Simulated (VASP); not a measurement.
# PC30 (a cell with a defect) in VASP: settings compared

Aim: see how the results for PC30 (a cell with a defect) move with the level of theory and the settings. Levels: PBE, LDA. Tasks: single point.

Everything below comes from runs of VASP 6.6.1. Logs are shortened: lines on timing, memory, paths and dates and some standing lists are left out, and cuts for length are marked.

### 1 The cell of the first run

The cell holds a defect, 31 atoms: a = 6.186 Å, b = 6.186 Å, c = 6.186 Å, α = 109.47°, β = 109.47°, γ = 109.47°.

### 2 Single point, PBE

Input file INCAR:

```
PREC = Accurate
ENCUT = 520
EDIFF = 1E-6
ISMEAR = 0
SIGMA = 0.01
LREAL = Auto
LASPH = True
NELM = 120
ALGO = Normal
ISIF = 2
LWAVE = False
LCHARG = True
GGA = PE
LELF = True
LVHAR = True
NBANDS = 84
NELECT = 126.0
GGA_COMPAT = False
```

Input file KPOINTS:

```
Automatic mesh
0
Gamma
  1 1 1
  0.25 0.25 0.25
```

Input file POSCAR:

```
PC30
1.0
   -3.5716218700      3.5716218700      3.5716218700
    3.5716218700     -3.5716218700      3.5716218700
    3.5716218700      3.5716218700     -3.5716218700
C P
30 1
Direct
    0.0074350511      0.0093279281      0.0072523870
    0.0074282876      0.2562998057      0.7602529252
    0.0029763474      0.5046001864      0.5084730545
    0.0029775351      0.7575308185      0.2555425725
    0.2540414251      0.0033390432      0.7542801893
    0.2557252799      0.2518517335      0.5084672863
    0.2557297443      0.7575273717      0.0027983383
    0.4902781310     -0.0006182386      0.4901000831
    0.5086463911      0.2518504224      0.2555373908
    0.5086534525      0.5046005335      0.0027970602
    0.4902701716      0.7391408079      0.7503224367
    0.7544641170      0.0033383052      0.2538603442
    0.7604577114      0.2563068334      0.0072525525
    0.7544605495      0.5029104380      0.7542781787
    0.7505078419      0.7391392105      0.4900930841
    0.0001032600      0.0020025094      0.7529449589
    0.0060894571      0.2549597537      0.5063192699
    0.0100339922      0.5191553425      0.2701034125
    0.0060848226      0.7553749485      0.0058987970
    0.2518906763      0.0064389615      0.5046372160
    0.2702677749      0.2589029900      0.2700871531
    0.2702765482      0.5191474843      0.0098501741
    0.2518955115      0.7537044143      0.7573827538
    0.5048229749      0.0064403506      0.2517147602
    0.5065095467      0.2549604425      0.0059054021
    0.5048288635      0.5007651463      0.7573826696
    0.7531251945      0.0019955593     -0.0000851137
    0.7531259671      0.2489786581      0.7529406796
    0.7575603911      0.5007571528      0.5046402095
    0.7575623701      0.7536995969      0.2517142051
    0.3802674031      0.6291314106      0.3801013466
```

Potentials or basis: VASP PAW PBE potentials, release 64 (C, P).

Started as:

```sh
cat potpaw_PBE.64/C/POTCAR potpaw_PBE.64/P/POTCAR > POTCAR
mpirun -np 1 vasp_std > vasp.out
```

OUTCAR:

```text
PREC = Accurate
   ENCUT = 520
   EDIFF = 1E-6
   ISMEAR = 0
   LREAL = Auto
   LASPH = True
   NELM = 120
   ISIF = 2
   GGA = PE
   NELECT = 126.0

 ion  position               nearest neighbor table
   1  0.007  0.009  0.007-  27 1.54  16 1.54  19 1.57  21 1.60
   2  0.007  0.256  0.760-  16 1.54  28 1.54  17 1.57  22 1.60
   3  0.003  0.505  0.508-  29 1.50  18 1.52  23 1.54  17 1.55
   4  0.003  0.758  0.256-  30 1.50  18 1.52  20 1.54  19 1.55
   5  0.254  0.003  0.754-  23 1.55  20 1.55  25 1.56  16 1.57
   6  0.256  0.252  0.508-  20 1.50  21 1.52  26 1.54  17 1.55
[... 22 lines left out ...]
  29  0.758  0.501  0.505-   3 1.50  15 1.52   9 1.54  14 1.55
  30  0.758  0.754  0.252-   4 1.50  15 1.52  10 1.54  12 1.55
  31  0.380  0.629  0.380-  11 1.95  21 1.95  18 1.95  15 1.95   8 1.95  22 1.95

  LATTYP: Found a body centered cubic cell.
 ALAT       =     7.1432437400

  Lattice vectors:

 A1 = (  -3.5716218700,   3.5716218700,   3.5716218700)
 A2 = (   3.5716218700,  -3.5716218700,   3.5716218700)
 A3 = (   3.5716218700,   3.5716218700,  -3.5716218700)

Analysis of symmetry for initial positions (statically):
=====================================================================
 Subroutine PRICEL returns:
 Original cell was already a primitive cell.

 Routine SETGRP: Setting up the symmetry group for a
 body centered cubic supercell.

 Subroutine GETGRP returns: Found  1 space group operations
 (whereof  1 operations were pure point group operations)
 out of a pool of 48 trial point group operations.

The static configuration has the point symmetry C_1 .

Analysis of symmetry for dynamics (positions and initial velocities):
=====================================================================
 Subroutine PRICEL returns:
 Original cell was already a primitive cell.

 Routine SETGRP: Setting up the symmetry group for a
 body centered cubic supercell.

 Subroutine GETGRP returns: Found  1 space group operations
 (whereof  1 operations were pure point group operations)
 out of a pool of 48 trial point group operations.

The dynamic configuration has the point symmetry C_1 .

 Subroutine INISYM returns: Found  1 space group operations
 (whereof  1 operations are pure point group operations),
 and found     1 'primitive' translations

----------------------------------------------------------------------------------------

                                     Primitive cell

  volume of cell :     182.2453

  direct lattice vectors                    reciprocal lattice vectors
[... 128 lines left out ...]
   ISYM   =      2    0-nonsym 1-usesym 2-fastsym
   POTIM  = 0.5000    time-step for ionic-motion
   TEBEG  =    0.0;   TEEND  =   0.0 temperature during run
   PSTRESS=    0.0 pullay stress
   NELECT =     126.0000    total number of electrons
   NUPDOWN=      -1.0000    fix difference up-down
   EMIN   =  10.00;   EMAX   =-10.00  energy-range for DOS
   EFERMI =   0.00;   METHOD = LEGACY
   ISMEAR =     0;   SIGMA  =   0.01  broadening in eV -4-tet -1-fermi 0-gaus
   EFERMI_NEDOS =   21; number of points for ismear=-14 and -15
   IALGO  =     38    algorithm
   IMIX   =      4    mixing-type and parameters
     AMIX     =   0.40;   BMIX     =  1.00
     AMIX_MAG =   1.60;   BMIX_MAG =  1.00
  volume/ion in A,a.u.               =       5.88        39.67
  Fermi-wavevector in a.u.,A,eV,Ry     =   1.447592  2.735552 28.511320  2.095523
  Thomas-Fermi vector in A             =   2.565529
   LORBIT       =      0    0 simple, 1 ext, 2 COOP (PROOUT), +10 PAW based schemes
   GGA     = PE    functional components
   LHFCALC =     F    Hartree Fock is set to
   AEXX    =    0.0000 exact exchange contribution
   IVDW    =     0    specifies the selected vdW correction
   LEPSILON=     F    determine dielectric tensor
   LRPA    =     F    only Hartree local field effects (RPA)
 non-spin polarized calculation
 Gauss-broadening in eV      SIGMA  =   0.01
  energy-cutoff  :      520.00
  volume of cell :      182.25
 maximum number of plane-waves:      4904
 NGX is ok and might be reduce to    48
   NGX = 23   NGY = 23   NGZ = 23

 number of electron     126.0000003 magnetization

 Free energy of the ion-electron system (eV)
  ---------------------------------------------------
  ext. energy  EPLUGINS =         0.00000000
  ---------------------------------------------------
  free energy    TOTEN  =      -261.19861343 eV

  energy without entropy =     -261.19861343  energy(sigma->0) =     -261.19861343

 E-fermi :  10.0949     XC(G=0): -13.2132

 val. band max:       10.0162451897   @ k =   0.2500   0.2500   0.2500
 cond. band min:      14.0446001336   @ k =   0.2500   0.2500   0.2500
 fundamental gap:      4.0283549439
 Fermi energy:        10.0949017431

 k-point     1 :       0.2500    0.2500    0.2500
  band No.  band energies     occupation
      1     -10.0537      2.00000
      2     -10.0536      2.00000
      3      -9.8442      2.00000
      4      -9.2730      2.00000
      5      -5.9917      2.00000
      6      -5.8385      2.00000
[... 67 lines left out ...]
     74      16.1900      0.00000
     75      16.1902      0.00000
 [bands above 75 left out]

------------------------ aborting loop because EDIFF is reached ----------------------------------------

  FORCE on cell =-STRESS in cart. coord.  units (eV):
  Direction    XX          YY          ZZ          XY          YZ          ZX
  --------------------------------------------------------------------------------------
  -------------------------------------------------------------------------------------
  Total       19.2489386     19.2655115     19.2442092    -16.2529782    -16.2495914    -16.2354956
  in kB      169.2236105    169.3693087    169.1820327   -142.8851591   -142.8553847   -142.7314642
  external PRESSURE =     169.2583173 kB  Pullay stress =       0.0000000 kB

 VOLUME and BASIS-vectors are now :
 -----------------------------------------------------------------------------
  energy-cutoff  :      520.00
  volume of cell :      182.25
      direct lattice vectors                 reciprocal lattice vectors
    -3.571621870  3.571621870  3.571621870     0.000000000  0.139992423  0.139992423
     3.571621870 -3.571621870  3.571621870     0.139992423  0.000000000  0.139992423
     3.571621870  3.571621870 -3.571621870     0.139992423  0.139992423  0.000000000

 POSITION                                       TOTAL-FORCE (eV/Angst)
 -----------------------------------------------------------------------------------
      0.03266      0.01914      0.03397         0.005074      0.001656      0.006426
      3.60421      1.82646     -1.77340         0.009118      0.008659      0.001688
      3.60768      0.02446     -0.00320        -0.001500      0.010058     -0.002784
      3.60768     -1.78228      1.80355        -0.001282     -0.002233      0.011747
      1.79859      3.58942     -1.77474         0.004394      0.004974      0.000947
      1.80222      1.82989     -0.00318         0.013656     -0.004191     -0.003181
[... 23 lines left out ...]
      0.88523      0.91282      4.49863         0.001210     -0.007121      0.006282
      2.24643      0.46873      2.24761        -0.002048     -0.005555      0.001797
 -----------------------------------------------------------------------------------
    total drift:                                0.065401      0.091288      0.061765

  FREE ENERGIE OF THE ION-ELECTRON SYSTEM (eV)
  ---------------------------------------------------
  free  energy   TOTEN  =      -261.1986134307 eV

  energy  without entropy=     -261.1986134307  energy(sigma->0) =     -261.19861343
```

OSZICAR:

```text
N       E                     dE             d eps       ncg     rms          rms(c)
DAV:   1     0.419331360733E+03    0.41933E+03   -0.67172E+04   168   0.147E+03
DAV:   2    -0.238347574802E+03   -0.65768E+03   -0.62374E+03   204   0.283E+02
DAV:   3    -0.272247794850E+03   -0.33900E+02   -0.33622E+02   216   0.599E+01
DAV:   4    -0.272721608462E+03   -0.47381E+00   -0.47266E+00   212   0.780E+00
DAV:   5    -0.272731436340E+03   -0.98279E-02   -0.98183E-02   216   0.107E+00    0.239E+01
DAV:   6    -0.263630506564E+03    0.91009E+01   -0.89738E+00   200   0.948E+00    0.140E+01
DAV:   7    -0.261186163120E+03    0.24443E+01   -0.63575E+00   208   0.830E+00    0.395E+00
DAV:   8    -0.261189154593E+03   -0.29915E-02   -0.27713E-01   208   0.188E+00    0.187E+00
DAV:   9    -0.261198388227E+03   -0.92336E-02   -0.41197E-02   208   0.759E-01    0.216E-01
DAV:  10    -0.261198411786E+03   -0.23559E-04   -0.22151E-03   208   0.191E-01    0.112E-01
DAV:  11    -0.261198571129E+03   -0.15934E-03   -0.77558E-04   216   0.104E-01    0.335E-02
DAV:  12    -0.261198596783E+03   -0.25654E-04   -0.81726E-05   208   0.347E-02    0.164E-02
DAV:  13    -0.261198611470E+03   -0.14687E-04   -0.18142E-05   200   0.171E-02    0.772E-03
DAV:  14    -0.261198613053E+03   -0.15829E-05   -0.11669E-06   136   0.471E-03    0.325E-03
DAV:  15    -0.261198613431E+03   -0.37750E-06   -0.51047E-07   120   0.316E-03
   1 F= -.26119861E+03 E0= -.26119861E+03  d E =-.151595E-28
```

It took 41 s on 1 thread of Intel Xeon Platinum 8488C (Sapphire Rapids), shared host; peak memory 0.32 GiB.

What came out:

| Property | Result |
| --- | --- |
| Free energy | -261.1986 eV |
| Largest force | 0.039 eV/Å |

Forces on the atoms (eV/Å):
```
C    0.005  0.002  0.006
C    0.009  0.009  0.002
C   -0.002  0.010 -0.003
C   -0.001 -0.002  0.012
C    0.004  0.005  0.001
C    0.014 -0.004 -0.003
C    0.010 -0.003 -0.001
C   -0.020  0.019 -0.017
C   -0.003 -0.004  0.013
C   -0.004  0.010 -0.003
C   -0.017 -0.022  0.027
C    0.001  0.005  0.004
C    0.002  0.007  0.007
C    0.002  0.006  0.003
C    0.028 -0.023 -0.016
C   -0.001 -0.010 -0.008
C    0.001  0.003 -0.001
C   -0.034  0.014  0.011
C    0.002  0.003  0.002
C    0.005  0.006 -0.010
C    0.015 -0.032  0.014
C    0.013  0.016 -0.033
C    0.006 -0.006  0.001
C   -0.011  0.005  0.002
C    0.001  0.003  0.002
C   -0.009  0.000  0.000
C   -0.009 -0.009  0.000
C   -0.009  0.003 -0.011
C    0.001  0.002 -0.010
C    0.001 -0.007  0.006
P   -0.002 -0.006  0.002
```

Levels at points of the mesh, in eV from the Fermi level:
| k point | band 59 | band 60 | band 61 | band 62 | band 63 | band 64 | band 65 | band 66 | band 67 | band 68 |
| --- | --- | --- | --- | --- | --- | --- | --- | --- | --- | --- |
| (0.25, 0.25, 0.25) | -1.99 | -1.66 | -1.66 | -0.08 | -0.08 | 3.95 | 5.34 | 5.34 | 5.49 | 5.49 |

Caveat: the k points lie up to 1.24 Å⁻¹ apart; the cell carries a net charge on a neutralising background, which shifts energy and pressure; the cell is charged against a uniform background, so pressure and absolute levels hang on convention.

(Part 1 of 4 ends here.)
